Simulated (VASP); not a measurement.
# Hf6GeO16 (a cell with a defect) in VASP: single point with LDA

Aim: the single point of Hf6GeO16 (a cell with a defect) with LDA.

Program: VASP 6.6.1. These are calculated values, not measurements. Logs are shortened: lines on timing, memory, paths and dates and some standing lists are left out, and cuts for length are marked.

## (1) The cell of the first run

The cell holds a defect, 23 atoms: a = 7.192 Å, b = 7.352 Å, c = 7.330 Å, α = 58.66°, β = 60.82°, γ = 60.52°.

## (2) Single point, LDA

Input file INCAR:

```
SYSTEM = Hf6GeO16
  PREC = Accurate
  ENCUT = 520
  EDIFF = 1E-6
  ISMEAR = -1
  SIGMA = 0.01
  LREAL = .FALSE.
  LASPH = .TRUE.
  NELM = 120
  ALGO = Normal
  ISIF = 2
  LWAVE = .FALSE.
  LCHARG = .TRUE.
  LELF = .TRUE.
  LVHAR = .TRUE.
  NBANDS = 102
  NELECT = 174.0
  GGA_COMPAT = .FALSE.
```

Input file KPOINTS:

```
Automatic mesh
0
Gamma
  1 1 1
  0.25 0.25 0.25
```

Input file POSCAR:

```
Hf6GeO16
1.0
    0.0000000000      5.0697034800      5.1017273300
    5.2943205200      0.0000000000      5.1017273300
    5.2943205200      5.0697034800      0.0000000000
Hf Ge O
6 1 16
Direct
    0.2322748000      0.0103833900      0.0079523300
    0.7730074300      0.9769693700      0.4933701200
    0.2329237200      0.0242216200      0.4909847700
    0.7088288400      0.5350137100      0.0116952000
    0.2354600900      0.4925811000      0.4860114900
    0.7448101300      0.9994624900      0.9802295900
    0.2769966300      0.4456897600      0.9828762800
    0.0203786400      0.3149830200      0.0686958500
    0.5443676800      0.8891621300      0.4798517600
    0.3613496600      0.4208795900      0.7138833200
    0.9121445700      0.9741109000      0.1542162400
    0.1723801800      0.3769288100      0.3039142300
    0.5711562400      0.9067820800      0.8218770700
    0.3636614900      0.6694921800      0.1548916500
    0.8667062100      0.0988046500      0.6446684500
    0.1287568300      0.8589608300      0.4138094600
    0.5845287400      0.3689586900      0.9469234400
    0.3964406100      0.0848128200      0.1225077600
    0.9015832100      0.5975163500      0.6749738900
    0.1797310100      0.1734403500      0.7039382300
    0.7495364400      0.6890585300      0.1435284700
    0.1654691600      0.7564227700      0.8598087200
    0.5884648600      0.2943049600      0.3598417500
```

Potentials or basis: VASP PAW LDA potentials, release 64 (Hf_pv, Ge_d, O).

Launch:

```bash
$ cat potpaw_LDA.64/Hf_pv/POTCAR potpaw_LDA.64/Ge_d/POTCAR potpaw_LDA.64/O/POTCAR > POTCAR
$ mpirun -np 1 vasp_std > vasp.out
```

OUTCAR:

```text
SYSTEM = Hf6GeO16
   PREC = Accurate
   ENCUT = 520
   EDIFF = 1E-6
   ISMEAR = -1
   LREAL = .FALSE.
   LASPH = .TRUE.
   NELM = 120
   ISIF = 2
   NELECT = 174.0

 ion  position               nearest neighbor table
   1  0.232  0.010  0.008-  20 2.04  14 2.05  13 2.10  11 2.10  18 2.12   8 2.13  16 2.42  22 2.90
                             7 3.27   2 3.47   4 3.49   6 3.55   5 3.59   3 3.60   5 3.62   6 3.65
   2  0.773  0.977  0.493-  23 2.00  13 2.05   9 2.10  16 2.13  11 2.19  15 2.20  19 2.28   1 3.47
                             5 3.48   3 3.48   4 3.48   6 3.56   3 3.73   4 3.76   6 3.78   5 3.86
   3  0.233  0.024  0.491-   9 1.93  16 2.09  12 2.14  20 2.14  15 2.20  18 2.25  22 2.35   7 3.37
                             5 3.43   2 3.48   6 3.59   1 3.60   2 3.73   1 3.74   6 3.77
   4  0.709  0.535  0.012-  21 2.01  19 2.08  14 2.09   8 2.11  17 2.15  23 2.25  13 2.26   6 3.43
                             2 3.48   5 3.49   1 3.49   2 3.76   1 3.84
   5  0.235  0.493  0.486-  10 1.99  14 2.04  19 2.08  20 2.15  12 2.20  23 2.21  16 2.24   3 3.43
                             2 3.48   4 3.49   1 3.59   1 3.62   2 3.86
   6  0.745  0.999  0.980-  21 1.94  15 2.00  11 2.03  18 2.08  17 2.30  13 2.54  22 2.62   7 3.35
                             4 3.43   1 3.55   2 3.56   3 3.59   1 3.65   3 3.77   2 3.78
   7  0.277  0.446  0.983-  10 1.84  22 1.85  17 1.91  12 1.94  18 2.15   8 2.17   1 3.27   6 3.35
                             3 3.37
   8  0.020  0.315  0.069-   4 2.11   1 2.13   7 2.17
   9  0.544  0.889  0.480-   3 1.93   2 2.10
  10  0.361  0.421  0.714-   7 1.84   5 1.99
  11  0.912  0.974  0.154-   6 2.03   1 2.10   2 2.19
  12  0.172  0.377  0.304-   7 1.94   3 2.14   5 2.20
  13  0.571  0.907  0.822-   2 2.05   1 2.10   4 2.26   6 2.54
  14  0.364  0.669  0.155-   5 2.04   1 2.05   4 2.09
  15  0.867  0.099  0.645-   6 2.00   3 2.20   2 2.20
  16  0.129  0.859  0.414-   3 2.09   2 2.13   5 2.24   1 2.42
  17  0.585  0.369  0.947-   7 1.91   4 2.15   6 2.30
  18  0.396  0.085  0.123-   6 2.08   1 2.12   7 2.15   3 2.25
  19  0.902  0.598  0.675-   5 2.08   4 2.08   2 2.28
  20  0.180  0.173  0.704-   1 2.04   3 2.14   5 2.15
  21  0.750  0.689  0.144-   6 1.94   4 2.01
  22  0.165  0.756  0.860-   7 1.85   3 2.35   6 2.62   1 2.90
  23  0.588  0.294  0.360-   2 2.00   5 2.21   4 2.25

  LATTYP: Found a face centered orthorhombic cell.
 ALAT       =    10.1394069600
 B/A-ratio  =     1.0063167107
 C/A-ratio  =     1.0443057549

  Lattice vectors:

 A1 = (  -5.2943205200,   0.0000000000,  -5.1017273300)
 A2 = (  -5.2943205200,   5.0697034800,   0.0000000000)
 A3 = (   0.0000000000,   5.0697034800,  -5.1017273300)

Analysis of symmetry for initial positions (statically):
=====================================================================
 Subroutine PRICEL returns:
 Original cell was already a primitive cell.

 Routine SETGRP: Setting up the symmetry group for a
 face centered orthorhombic supercell.

 Subroutine GETGRP returns: Found  1 space group operations
 (whereof  1 operations were pure point group operations)
 out of a pool of  8 trial point group operations.

The static configuration has the point symmetry C_1 .

Analysis of symmetry for dynamics (positions and initial velocities):
=====================================================================
 Subroutine PRICEL returns:
 Original cell was already a primitive cell.

 Routine SETGRP: Setting up the symmetry group for a
 face centered orthorhombic supercell.

 Subroutine GETGRP returns: Found  1 space group operations
 (whereof  1 operations were pure point group operations)
 out of a pool of  8 trial point group operations.

The dynamic configuration has the point symmetry C_1 .

 Subroutine INISYM returns: Found  1 space group operations
 (whereof  1 operations are pure point group operations),
 and found     1 'primitive' translations

----------------------------------------------------------------------------------------

                                     Primitive cell

  volume of cell :     273.8672

  direct lattice vectors                    reciprocal lattice vectors
     0.000000000  5.069703480  5.101727330    -0.094440825  0.098625097  0.098006022
     5.294320520  0.000000000  5.101727330     0.094440825 -0.098625097  0.098006022
     5.294320520  5.069703480  0.000000000     0.094440825  0.098625097 -0.098006022

  length of vectors
     7.192323347  7.352377270  7.330192572     0.168080813  0.168080813  0.168080813

  position of ions in fractional coordinates (direct lattice)
     0.232274800  0.010383390  0.007952330
     0.773007430  0.976969370  0.493370120
     0.232923720  0.024221620  0.490984770
     0.708828840  0.535013710  0.011695200
     0.235460090  0.492581100  0.486011490
     0.744810130  0.999462490  0.980229590
[... 15 lines left out ...]
     0.165469160  0.756422770  0.859808720
     0.588464860  0.294304960  0.359841750

  ion indices of the primitive-cell ions
   primitive index   ion index
                 1           1
                 2           2
                 3           3
                 4           4
                 5           5
                 6           6
[... 15 lines left out ...]
                22          22
                23          23

----------------------------------------------------------------------------------------

 KPOINTS: Automatic mesh

Automatic generation of k-mesh.
 Grid dimensions read from file:
 generate k-points for:    1    1    1

 Generating k-lattice:

  Cartesian coordinates                     Fractional coordinates (reciprocal lattice)
    -0.094440825  0.098625097  0.098006022     1.000000000 -0.000000000  0.000000000
     0.094440825 -0.098625097  0.098006022    -0.000000000  1.000000000  0.000000000
     0.094440825  0.098625097 -0.098006022     0.000000000  0.000000000  1.000000000

  Length of vectors
     0.168080813  0.168080813  0.168080813

  Shift w.r.t. Gamma in fractional coordinates (k-lattice)
     0.250000000  0.250000000  0.250000000

 Subroutine IBZKPT returns following result:
 ===========================================

 Found      4 irreducible k-points:

 Following reciprocal coordinates:
            Coordinates               Weight
  0.250000  0.250000  0.250000      2.000000
  0.000000 -0.250000 -0.000000      2.000000
  0.000000 -0.000000 -0.250000      2.000000
 -0.250000  0.000000  0.000000      2.000000
   k-points           NKPTS =      4   k-points in BZ     NKDIM =      4   number of bands    NBANDS=    102
   number of dos      NEDOS =    301   number of ions     NIONS =     23
   total plane-waves  NPLWV = 169344
   dimension x,y,z NGX =    54 NGY =   56 NGZ =   56
   dimension x,y,z NGXF=   108 NGYF=  112 NGZF=  112
   ions per type =               6   1  16
   NGX,Y,Z   is equivalent  to a cutoff of  12.48, 12.66, 12.70 a.u.
   NGXF,Y,Z  is equivalent  to a cutoff of  24.96, 25.32, 25.40 a.u.
 SYSTEM =  Hf6GeO16
   PREC   = accura    normal or accurate (medium, high low for compatibility)
   ISTART =      0    job   : 0-new  1-cont  2-samecut
   ICHARG =      2    charge: 1-file 2-atom 10-const
   ISPIN  =      1    spin polarized calculation?
   LNONCOLLINEAR =      F non collinear calculations
   LSORBIT =      F    spin-orbit coupling
   LASPH  =      T    aspherical Exc in radial PAW
   ENCUT  =  520.0 eV  38.22 Ry    6.18 a.u.  13.37 13.67 13.63*2*pi/ulx,y,z
   NELM   =    120;   NELMIN=  2; NELMDL= -5     # of ELM steps
   EDIFF  = 0.1E-05   stopping-criterion for ELM
   LREAL  =      F    real-space projection
   EDIFFG = 0.1E-04   stopping-criterion for IOM
   NSW    =      0    number of steps for IOM
   IBRION =     -1    ionic relax: 0-MD 1-quasi-New 2-CG
   NFREE  =      0    steps in history (QN), initial steepest desc. (CG)
   ISIF   =      2    stress and relaxation
   ISYM   =      2    0-nonsym 1-usesym 2-fastsym
   POTIM  = 0.5000    time-step for ionic-motion
   TEBEG  =    0.0;   TEEND  =   0.0 temperature during run
   PSTRESS=    0.0 pullay stress
   NELECT =     174.0000    total number of electrons
   NUPDOWN=      -1.0000    fix difference up-down
   EMIN   =  10.00;   EMAX   =-10.00  energy-range for DOS
   EFERMI =   0.00;   METHOD = LEGACY
   ISMEAR =    -1;   SIGMA  =   0.01  broadening in eV -4-tet -1-fermi 0-gaus
   EFERMI_NEDOS =   21; number of points for ismear=-14 and -15
   IALGO  =     38    algorithm
   IMIX   =      4    mixing-type and parameters
     AMIX     =   0.40;   BMIX     =  1.00
     AMIX_MAG =   1.60;   BMIX_MAG =  1.00
  volume/ion in A,a.u.               =      11.91        80.35
  Fermi-wavevector in a.u.,A,eV,Ry     =   1.407380  2.659562 26.949294  1.980717
  Thomas-Fermi vector in A             =   2.529645
   LORBIT       =      0    0 simple, 1 ext, 2 COOP (PROOUT), +10 PAW based schemes
   GGA     = CA    functional components
   LHFCALC =     F    Hartree Fock is set to
   AEXX    =    0.0000 exact exchange contribution
   IVDW    =     0    specifies the selected vdW correction
   LEPSILON=     F    determine dielectric tensor
   LRPA    =     F    only Hartree local field effects (RPA)
 non-spin polarized calculation
  energy-cutoff  :      520.00
  volume of cell :      273.87
 maximum number of plane-waves:      7389
 NGX is ok and might be reduce to    54
   NGX = 27   NGY = 27   NGZ = 27

 number of electron     173.9999995 magnetization

 Free energy of the ion-electron system (eV)
  ---------------------------------------------------
  ext. energy  EPLUGINS =         0.00000000
  ---------------------------------------------------
  free energy    TOTEN  =      -215.81641758 eV

  energy without entropy =     -215.81641758  energy(sigma->0) =     -215.81641758

 E-fermi :   2.7265     XC(G=0): -11.6594

 val. band max:        2.4180532114   @ k =   0.0000  -0.2500  -0.0000
 cond. band min:       5.9682241640   @ k =   0.0000  -0.2500  -0.0000
 fundamental gap:      3.5501709526
 Fermi energy:         2.7264623484

 k-point     1 :       0.2500    0.2500    0.2500
  band No.  band energies     occupation
      1     -27.2986      2.00000
      2     -27.2806      2.00000
      3     -27.2148      2.00000
      4     -27.1916      2.00000
      5     -27.1338      2.00000
      6     -27.0973      2.00000
[... 91 lines left out ...]
     98       8.2205      0.00000
     99       8.4151      0.00000

 k-point     2 :       0.0000   -0.2500   -0.0000
  band No.  band energies     occupation
      1     -27.3268      2.00000
      2     -27.2893      2.00000
      3     -27.2319      2.00000
      4     -27.1798      2.00000
      5     -27.1088      2.00000
      6     -27.0888      2.00000
[... 91 lines left out ...]
     98       8.1835      0.00000
     99       8.3615      0.00000

 k-point     3 :       0.0000   -0.0000   -0.2500
  band No.  band energies     occupation
      1     -27.3082      2.00000
      2     -27.2813      2.00000
      3     -27.2070      2.00000
      4     -27.1842      2.00000
      5     -27.1182      2.00000
      6     -27.1009      2.00000
[... 91 lines left out ...]
     98       8.1364      0.00000
     99       8.2484      0.00000

 k-point     4 :      -0.2500    0.0000    0.0000
  band No.  band energies     occupation
      1     -27.3088      2.00000
      2     -27.2867      2.00000
      3     -27.2054      2.00000
      4     -27.1740      2.00000
      5     -27.1188      2.00000
      6     -27.0989      2.00000
[... 91 lines left out ...]
     98       8.2264      0.00000
     99       8.3363      0.00000
 [bands above 99 left out]

------------------------ aborting loop because EDIFF is reached ----------------------------------------

  FORCE on cell =-STRESS in cart. coord.  units (eV):
  Direction    XX          YY          ZZ          XY          YZ          ZX
  --------------------------------------------------------------------------------------
  -------------------------------------------------------------------------------------
  Total       19.0997362      8.7193629     16.5078350      0.1119473      4.4577854     -0.5127608
  in kB      111.7372360     51.0099984     96.5741008      0.6549139     26.0789264     -2.9997522
  external PRESSURE =      86.4404450 kB  Pullay stress =       0.0000000 kB

 VOLUME and BASIS-vectors are now :
 -----------------------------------------------------------------------------
  energy-cutoff  :      520.00
  volume of cell :      273.87
      direct lattice vectors                 reciprocal lattice vectors
     0.000000000  5.069703480  5.101727330    -0.094440825  0.098625097  0.098006022
     5.294320520  0.000000000  5.101727330     0.094440825 -0.098625097  0.098006022
     5.294320520  5.069703480  0.000000000     0.094440825  0.098625097 -0.098006022

 POSITION                                       TOTAL-FORCE (eV/Angst)
 -----------------------------------------------------------------------------------
      0.09708      1.21788      1.23798         0.206318      0.215455      0.031431
      7.78445      6.42016      8.92790        -0.091128      0.013304     -0.077186
      2.72767      3.67000      1.31189         0.016756     -0.017945      0.158499
      2.89445      3.65284      6.34575         0.174485     -0.002220     -0.026784
      5.18098      3.65765      3.71427        -0.160654      0.178313     -0.108121
     10.48112      8.74544      8.89880        -0.098382      0.249000      0.108028
[... 15 lines left out ...]
      8.55685      5.19785      4.70324        -0.116758     -0.026593     -0.002710
      3.46326      4.80763      4.50365        -0.039086      0.061917      0.094555
 -----------------------------------------------------------------------------------
    total drift:                               -0.000174      0.000156      0.000055

  FREE ENERGIE OF THE ION-ELECTRON SYSTEM (eV)
  ---------------------------------------------------
  free  energy   TOTEN  =      -215.8164175751 eV

  energy  without entropy=     -215.8164175751  energy(sigma->0) =     -215.81641758
```

Wall time 4.1 min (1 thread of Intel Xeon 8481C, shared host); peak memory 0.37 GiB.

What came out:

```yaml
Free_energy: -215.8164 eV
Largest_force: 0.640 eV/Å
```

Forces in eV/Å, atoms in the order of the input:
```
Hf   0.206  0.215  0.031
Hf  -0.091  0.013 -0.077
Hf   0.017 -0.018  0.158
Hf   0.174 -0.002 -0.027
Hf  -0.161  0.178 -0.108
Hf  -0.098  0.249  0.108
Ge  -0.051  0.061 -0.008
O   -0.178 -0.173  0.050
O    0.528 -0.280  0.231
O    0.037 -0.327 -0.280
O   -0.010 -0.135  0.086
O   -0.224  0.393  0.007
O   -0.035  0.077 -0.007
O    0.119  0.028  0.042
O   -0.147  0.289 -0.404
O    0.123 -0.129  0.007
O    0.169  0.184 -0.239
O   -0.075 -0.180 -0.178
O    0.253  0.030  0.332
O   -0.260  0.092  0.032
O   -0.141 -0.602  0.152
O   -0.117 -0.027 -0.003
O   -0.039  0.062  0.095
```

Caveat: the cell carries a net charge on a neutralising background, which shifts energy and pressure; the cell is charged against a uniform background, so pressure and absolute levels hang on convention; spin-orbit coupling is left out, which moves the levels of the heavy elements.
